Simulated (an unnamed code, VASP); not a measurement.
# Cross-check of Eu2CN2Cl2 between VASP and the unnamed code, part 2 of 2

Aim: how closely do two programs agree when they are given the same cell, functional and k mesh? The cell is taken from a series of runs on this material, whose earlier steps may have relaxed, scaled, displaced or heated it; both programs get it as it stands.

VASP 6.6.1 and the unnamed code.

So far: Set-up; the unnamed code: single point, HSE06.

### Step 3. VASP: single point, HSE06

Level of this step: HSE06, spin-polarised from a ferromagnetic start; plane waves and PAW (Eu, Cl, N, C) (VASP).

The same cell, functional, mesh and smearing now go to VASP, with its own data sets.

Lines of VASP's logs that name or quote its potential files are left out.

The run reads the wave functions of an earlier VASP run, which isn't shown here.

The input, INCAR:

```
SYSTEM = Eu2CN2Cl2
PREC = Accurate
ENCUT = 520
EDIFF = 1E-06
NELM = 100
ISMEAR = -1
SIGMA = 0.01
LREAL = .FALSE.
ALGO = Normal
LHFCALC = .TRUE.
AEXX = 0.25
GGA = PE
HFSCREEN = 0.208
LASPH = .TRUE.
NBANDS = 49
ISPIN = 2
MAGMOM = 6.82 6.82 -0.01 -0.01 -0.01 -0.01 0
LMAXMIX = 6
PRECFOCK = Fast
LORBIT = 11
LWAVE = .FALSE.
LCHARG = .FALSE.
KPAR = 2
NCORE = 4
ISIF = 2
```

The input, POSCAR:

```
Eu2CN2Cl2
1.0
    4.8100000000     -2.1149500000      0.0000000000
    4.8100000000      2.1149500000      0.0000000000
   -1.0054134596      0.0000000000      7.1520770085
Eu Cl N C
2 2 2 1
Direct
    0.6815400000      0.6815400000      0.2696100000
    0.3184600000      0.3184600000      0.7303900000
    0.6295000000      0.6295000000      0.8504000000
    0.3705000000      0.3705000000      0.1496000000
    0.8837000000      0.8837000000      0.5527000000
    0.1163000000      0.1163000000      0.4473000000
    0.0000000000      0.0000000000      0.5000000000
```

The input, KPOINTS:

```
Automatic mesh
0
Gamma
3 3 2
0 0 0
```

Potentials, in the order of the species: Eu, Cl, N and C (PBE family, release 64).

Launch:

```console
$ mpirun -np 8 vasp_std
```

Numbers of over 12 decimals in the logs are rounded to 6 here.

What it wrote:

```text
[banner, memory and clock lines left out]
running    8 mpi-ranks, on    1 nodes
 distrk:  each k-point on    4 cores,    2 groups
 distr:  one band on    4 cores,    1 groups

 POSCAR found type information on POSCAR EuClN C
 POSCAR found :  4 types and       7 ions
 LDA part: xc-table for (Slater+PW92), standard interpolation
 found WAVECAR, reading the header
 POSCAR, INCAR and KPOINTS ok, starting setup
 FFT: planning ... GRIDC
 FFT: planning ... GRID_SOFT
 FFT: planning ... GRID
 reading WAVECAR
 the WAVECAR file was read successfully
 initial charge from wavefunction
 entering main loop
       N       E                     dE             d eps       ncg     rms          rms(c)
DAV:   1    -0.921529773346E+02   -0.92153E+02   -0.22708E+00  2804   0.313E+01    0.125E+01
DAV:   2    -0.920663028805E+02    0.86674E-01   -0.66460E-01  2941   0.130E+01    0.876E+00
DAV:   3    -0.920841973484E+02   -0.17894E-01   -0.26612E-01  2775   0.693E+00    0.314E+00
DAV:   4    -0.920865091685E+02   -0.23118E-02   -0.42164E-02  3084   0.193E+00    0.256E+00
DAV:   5    -0.920873088336E+02   -0.79967E-03   -0.55847E-03  2976   0.687E-01    0.186E+00
DAV:   6    -0.920873021320E+02    0.67016E-05   -0.10692E-03  3104   0.228E-01    0.116E+00
DAV:   7    -0.920873449802E+02   -0.42848E-04   -0.27175E-04  3064   0.183E-01    0.910E-01
DAV:   8    -0.920873288005E+02    0.16180E-04   -0.72724E-05  3024   0.565E-02    0.578E-01
DAV:   9    -0.920873418005E+02   -0.13000E-04   -0.25054E-05  2960   0.319E-02    0.366E-01
DAV:  10    -0.920873421981E+02   -0.39764E-06   -0.13541E-05  2656   0.234E-02    0.232E-01
DAV:  11    -0.920873445594E+02   -0.23613E-05   -0.46576E-06  2288   0.167E-02    0.149E-01
DAV:  12    -0.920873450315E+02   -0.47204E-06   -0.18032E-06  1896   0.164E-02
   1 F= -.92087345E+02 E0= -.92087345E+02  d E =-.437653E-15  mag=    14.0000
```

Parts of OUTCAR (step 3):

```text
ion  position               nearest neighbor table
   1  0.682  0.682  0.270-   6 2.60   6 2.60   5 2.62   4 2.99   4 2.99   4 3.00   3 3.00
   2  0.318  0.318  0.730-   5 2.60   5 2.60   6 2.62   3 2.99   3 2.99   3 3.00   4 3.00
   3  0.630  0.630  0.850-   2 2.99   2 2.99   2 3.00   1 3.00
   4  0.370  0.370  0.150-   1 2.99   1 2.99   1 3.00   2 3.00
   5  0.884  0.884  0.553-   7 1.23   2 2.60   2 2.60   1 2.62
   6  0.116  0.116  0.447-   7 1.23   1 2.60   1 2.60   2 2.62
   7  0.000  0.000  0.500-   5 1.23   6 1.23

  LATTYP: Found a base centered monoclinic cell.
 ALAT       =     9.6200000000
 B/A-ratio  =     0.4396985447
 C/A-ratio  =     0.7507692308
 COS(beta)  =    -0.1392076678

 Subroutine GETGRP returns: Found  4 space group operations
 (whereof  4 operations were pure point group operations)

The static configuration has the point symmetry C_2h.

 Found      8 irreducible k-points:

   k-points           NKPTS =      8   k-points in BZ     NKDIM =     18   number of bands    NBANDS=     49

   dimension x,y,z NGX =    40 NGY =   40 NGZ =   54
   dimension x,y,z NGXF=    80 NGYF=   80 NGZF=  108

   ENCUT  =  520.0 eV  38.22 Ry    6.18 a.u.   9.77  9.77 13.43*2*pi/ulx,y,z

   NELECT =      62.0000    total number of electrons

 k-points in reciprocal lattice and weights: Automatic mesh
   0.00000000  0.00000000  0.00000000       0.056
   0.33333333 -0.00000000  0.00000000       0.222
   0.33333333  0.33333333  0.00000000       0.111
  -0.33333333  0.33333333  0.00000000       0.111
   0.00000000  0.00000000  0.50000000       0.056
   0.33333333 -0.00000000  0.50000000       0.222
   0.33333333  0.33333333  0.50000000       0.111
  -0.33333333  0.33333333  0.50000000       0.111

  exchange ACFDT corr.  =         0.00000000  see jH, gK, PRB 81, 115126

 average (electrostatic) potential at core
       1 -31.1205       2 -31.1205       3 -89.5202       4 -89.5202       5 -60.8145
       6 -60.8145       7 -50.2561

 E-fermi :   2.8980

 spin component 1
 k-point     1 :       0.0000    0.0000    0.0000
  band No.  band energies     occupation
    ...
     34       2.4283      1.00000
     35       2.4621      1.00000
     36       2.4623      1.00000
     37       2.4745      1.00000
     38       2.4831      1.00000
     39       5.5076      0.00000
     40       6.0683      0.00000
     41       6.4525      0.00000
     42       7.3429      0.00000
     43       7.5134      0.00000
    ...

 k-point     2 :       0.3333   -0.0000    0.0000
  band No.  band energies     occupation
    ...
     34       2.4158      1.00000
     35       2.4312      1.00000
     36       2.4412      1.00000
     37       2.4807      1.00000
     38       2.5134      1.00000
     39       6.0476      0.00000
     40       6.6626      0.00000
     41       6.9927      0.00000
     42       7.3787      0.00000
     43       7.6064      0.00000
    ...

 k-point     3 :       0.3333    0.3333    0.0000
  band No.  band energies     occupation
    ...
     34       2.4508      1.00000
     35       2.4606      1.00000
     36       2.4749      1.00000
     37       2.5217      1.00000
     38       2.5728      1.00000
     39       5.7349      0.00000
     40       6.4305      0.00000
     41       6.5157      0.00000
     42       6.7280      0.00000
     43       7.2666      0.00000
    ...

 k-point     4 :      -0.3333    0.3333    0.0000
  band No.  band energies     occupation
    ...
     34       2.4201      1.00000
     35       2.4241      1.00000
     36       2.4606      1.00000
     37       2.5242      1.00000
     38       2.5537      1.00000
     39       5.7612      0.00000
     40       6.5555      0.00000
     41       6.6940      0.00000
     42       7.4272      0.00000
     43       7.7237      0.00000
    ...

 k-point     5 :       0.0000    0.0000    0.5000
  band No.  band energies     occupation
    ...
     34       2.4317      1.00000
     35       2.4448      1.00000
     36       2.4515      1.00000
     37       2.4748      1.00000
     38       2.4917      1.00000
     39       5.7179      0.00000
     40       6.4873      0.00000
     41       6.6389      0.00000
     42       7.4110      0.00000
     43       7.5875      0.00000
    ...

 k-point     6 :       0.3333   -0.0000    0.5000
  band No.  band energies     occupation
    ...
     34       2.4153      1.00000
     35       2.4353      1.00000
     36       2.4410      1.00000
     37       2.4946      1.00000
     38       2.5177      1.00000
     39       5.9589      0.00000
     40       6.6157      0.00000
     41       7.1759      0.00000
     42       7.3642      0.00000
     43       7.7119      0.00000
    ...

  Total       -0.2630365      0.3374501      0.3132915      0.0000000      0.0000000      0.1724739
  in kB       -2.8961374      3.7154617      3.4494660      0.0000000      0.0000000      1.8990068
  external PRESSURE =       1.4229301 kB  Pullay stress =       0.0000000 kB

  energy-cutoff  :      520.00
  volume of cell :      145.51
      direct lattice vectors                 reciprocal lattice vectors
     4.810000000 -2.114950000  0.000000000     0.103950104 -0.236412208  0.014612935
     4.810000000  2.114950000  0.000000000     0.103950104  0.236412208  0.014612935
    -1.005413460  0.000000000  7.152077009     0.000000000  0.000000000  0.139819524

 POSITION                                       TOTAL-FORCE (eV/Angst)
 -----------------------------------------------------------------------------------
      6.28535      0.00000      1.92827        -0.005077     -0.000000      0.051796
      2.32924      0.00000      5.22381         0.005077      0.000000     -0.051796
      5.20079      0.00000      6.08213        -0.011176      0.000000      0.027605
      3.41380      0.00000      1.06995         0.011176      0.000000     -0.027605
      7.94550      0.00000      3.95295         0.338782      0.000000     -0.081634
      0.66908      0.00000      3.19912        -0.338782      0.000000      0.081634
     -0.50271      0.00000      3.57604         0.000000      0.000000      0.000000
 -----------------------------------------------------------------------------------
    total drift:                                0.000017     -0.000091     -0.000102

  FREE ENERGIE OF THE ION-ELECTRON SYSTEM (eV)
  ---------------------------------------------------
  free  energy   TOTEN  =       -92.0873450315 eV

  energy  without entropy=      -92.0873450315  energy(sigma->0) =      -92.08734503

 total charge
# of ion       s       p       d       f       tot
--------------------------------------------------
    1        2.027   5.825   0.191   6.852  14.894
    2        2.027   5.825   0.191   6.852  14.894
    3        1.584   3.601   0.000   0.000   5.186
    4        1.584   3.601   0.000   0.000   5.186
    5        1.265   2.633   0.000   0.000   3.898
    6        1.265   2.633   0.000   0.000   3.898
    7        0.948   1.749   0.000   0.000   2.697
--------------------------------------------------
tot         10.700  25.867   0.382  13.703  50.653

 magnetization (x)
# of ion       s       p       d       f       tot
--------------------------------------------------
    1       -0.015  -0.111   0.029   6.825   6.728
    2       -0.015  -0.111   0.029   6.825   6.728
    3       -0.001  -0.016   0.000   0.000  -0.018
    4       -0.001  -0.016   0.000   0.000  -0.018
    5       -0.005  -0.020   0.000   0.000  -0.024
    6       -0.005  -0.020   0.000   0.000  -0.024
    7        0.001   0.003   0.000   0.000   0.004
--------------------------------------------------
tot         -0.040  -0.291   0.058  13.649  13.376

[... 6 further parts left out ...]
```

The run ends at a pressure of 0.14 GPa, with forces up to 0.35 eV/Å.

### Step 4. Comparison

Known differences besides the potentials themselves: exact exchange at q = 0 is treated differently, which shows on coarse meshes; VASP keeps PBE cores, the unnamed code makes them for the functional; the cutoff is 420 eV in the unnamed code and 520 eV in VASP; VASP takes a coarser grid for exact exchange (PRECFOCK = Fast); site moments are counted in spheres of each program's own size. Total energies have different zeros and are not compared.

Both answers:

```
              quantity  unnamed  VASP  difference
gap on the k mesh (eV)   3.172  2.935      +0.238
     total moment (μB)   14.00  14.00        0.00
    moment on Eu1 (μB)    6.82   6.73       +0.09
    moment on Eu2 (μB)    6.82   6.73       +0.09
```

Forces (eV/Å; atoms numbered as in POSCAR):

```
atom       unnamed x, y, z          VASP x, y, z
 Eu1  -0.007, 0.000, 0.049  -0.005, 0.000, 0.052
 Eu2  0.007, 0.000, -0.049  0.005, 0.000, -0.052
 Cl3  -0.010, 0.000, 0.028  -0.011, 0.000, 0.028
 Cl4  0.010, 0.000, -0.028  0.011, 0.000, -0.028
  N5  0.547, 0.000, -0.149  0.339, 0.000, -0.082
  N6  -0.547, 0.000, 0.149  -0.339, 0.000, 0.082
  C7   0.000, 0.000, 0.000   0.000, 0.000, 0.000
```

The forces differ by 68 meV/Å r.m.s., which is 62.0 % of the r.m.s. force of 0.109 eV/Å (both taken over all components). A gap on the mesh is an upper bound, since the band edges may lie between its points. VASP's last cycles still show a density residual of 1e-02, so its state may not be settled.

### Step 5. What came out

| Item | Value |
| --- | --- |
| r.m.s. force difference (single point, HSE06) | 68 meV/Å |
| difference in gap on the k mesh (single point, HSE06) | 0.24 eV |

The r.m.s. force difference is 68 meV/Å (single point, HSE06), beyond the 12 meV/Å picked in this series as the mark of a large difference. By the marks of this series, far apart in the single point, HSE06 pair: the r.m.s. force difference, 68 meV/Å and the difference in gap on the k mesh, 0.24 eV. What causes the difference of the single point, HSE06 pair stays open here. How closely two codes agree says nothing of how well the functional describes the real material.

[Lines on the potential files, build, host, timing and source positions are cut from VASP's logs without a mark.]

[Logs are printed without paths, hosts, clocks, repeated set-up lines and the standing remarks that a program may print on its own settings, such as how far it seeks lower states.]

[Hosts, paths, dates, database ids (printed as entryN), source tags and the programs' standing remarks are cut or masked in the printed files.]

[VASP runs that did not converge can be left out without a line of their own.]
